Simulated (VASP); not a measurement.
# Sn, partial densities around the Fermi level: which settings are enough?

Sn, Fd-3m (no. 227), 2 atoms in the cell. PBE, partial densities in energy windows; PAW potentials Sn_d (PBE set). VASP 6.6.1.

Wanted: states in the windows, as if all were filled within 5 %; shares of the elements in the window within 0.02.

POSCAR:
```
Sn
1.0
    0.0000000000      3.2333428000      3.2333428000
    3.2333428000      0.0000000000      3.2333428000
    3.2333428000      3.2333428000      0.0000000000
Sn
2
Direct
    0.7500000000      0.7500000000      0.7500000000
    0.5000000000      0.5000000000      0.5000000000
```

The series start from k mesh: 9 × 9 × 9; Cutoff ENCUT (eV): 500; Smearing SIGMA (eV): 0.05. Each series keeps the choices made before it, and each single choice may use up half of a tolerance. Times cover all steps of a run.

## k mesh

| k mesh | States in the windows, as if all were filled, largest deviation against the largest value | Shares of the elements in the window, largest deviation | Time (s) |
|---|---|---|---|
| 4 × 4 × 4 | 32 % | 0.000 | 19 |
| 6 × 6 × 6 | 6.6 % | 0.000 | 28 |
| 9 × 9 × 9 | 5.9 % | 0.000 | 32 |
| 13 × 13 × 13 | 4.1 % | 0.000 | 72 |
| 17 × 17 × 17 (reference) | 0 % | 0.000 | 125 |

## Cutoff ENCUT (eV)

| Cutoff ENCUT (eV) | States in the windows, as if all were filled, largest deviation against the largest value | Shares of the elements in the window, largest deviation |
|---|---|---|
| 300 | 0 % | 0.000 |
| 400 | 0 % | 0.000 |
| 500 | 0 % | 0.000 |
| 700 (reference) | 0 % | 0.000 |

## Smearing SIGMA (eV)

| Smearing SIGMA (eV) | States in the windows, as if all were filled, largest deviation against the largest value | Shares of the elements in the window, largest deviation | Time (s) |
|---|---|---|---|
| 0.2 | 3 % | 0.000 | 80 |
| 0.05 | 1.6 % | 0.000 | 61 |
| 0.02 (reference) | 0 % | 0.000 | 63 |

These runs use the 17 × 17 × 17 mesh, and narrower widths need denser meshes.

## Question

The rows run from the loosest to the tightest. For each series: choose the loosest value from which every tighter one stays within half of the tolerance.

## Answer

- k mesh: 17 × 17 × 17, the tightest run, since the next looser one is off by more than half of the tolerance (convergence isn't shown beyond it)
- Cutoff ENCUT (eV): 300
- Smearing SIGMA (eV): 0.05

## All choices together

| Input | States in the windows, as if all were filled, largest deviation against the largest value | Shares of the elements in the window, largest deviation | Time (s) |
|---|---|---|---|
| program defaults, k points 0.5 per Å apart (naive) | 34 % | 0.000 | 4.7 |
| chosen settings | 1.6 % | 0.000 | 61 |
| reference settings throughout | 0 % | 0.000 | 199 |

The chosen settings stay within the tolerance of the reference run, but the reference itself isn't shown to be converged in: k mesh.

Values of the reference run: States in the windows, as if all were filled: 0.0517, 0.3749, 0.3709, 1.391 electrons a cell; Shares of the elements in the window: 1, 1, 1, 1.

## The input

INCAR.step1:
```
ALGO = Normal
EDIFF = 1E-6
ENCUT = 300
GGA = PE
ISMEAR = 0
KPAR = 2
LASPH = True
LCHARG = False
LREAL = False
LWAVE = True
NBANDS = 25
NELM = 120
PREC = Accurate
SIGMA = 0.05
```

INCAR.step2, as INCAR.step1 but for:
```
- KPAR = 2
- LWAVE = True
+ EINT = -0.25 0.25
+ ISTART = 1
+ LPARD = True
+ LWAVE = False
+ NBMOD = -3
```

INCAR.step3, as INCAR.step2 but for:
```
- EINT = -0.25 0.25
+ EINT = -1 0
```

INCAR.step4 to INCAR.step5 change the same tag again: EINT = 0 1, -2 -1.

KPOINTS:
```
Automatic mesh
0
Gamma
  17 17 17
  0 0 0
```

Commands (each step's output is kept before the next begins):
```
cat potpaw_PBE.64/Sn_d/POTCAR > POTCAR
cp INCAR.step1 INCAR
mpirun -np 2 vasp_std > vasp.out
cp INCAR.step2 INCAR
mpirun -np 1 vasp_std > vasp.out
cp INCAR.step3 INCAR
mpirun -np 1 vasp_std > vasp.out
cp INCAR.step4 INCAR
mpirun -np 1 vasp_std > vasp.out
cp INCAR.step5 INCAR
mpirun -np 1 vasp_std > vasp.out
```

The chosen input took VASP 6.6.1 61 s on 2 cores (Intel Xeon Platinum 8259CL @ 2.50GHz (Skylake/Cascade Lake)), a shared host.

## An input that fails: window meant from the Fermi level but read as absolute energies

It runs to its end, but against the unchanged starting input it is off by 76 % in the states in the windows, as if all were filled, 0.000 in the shares of the elements in the window.

Changes against the starting input:
```
(steps 2 and 3 and 4 and 5)
- NBMOD = -3
+ NBMOD = -2
```
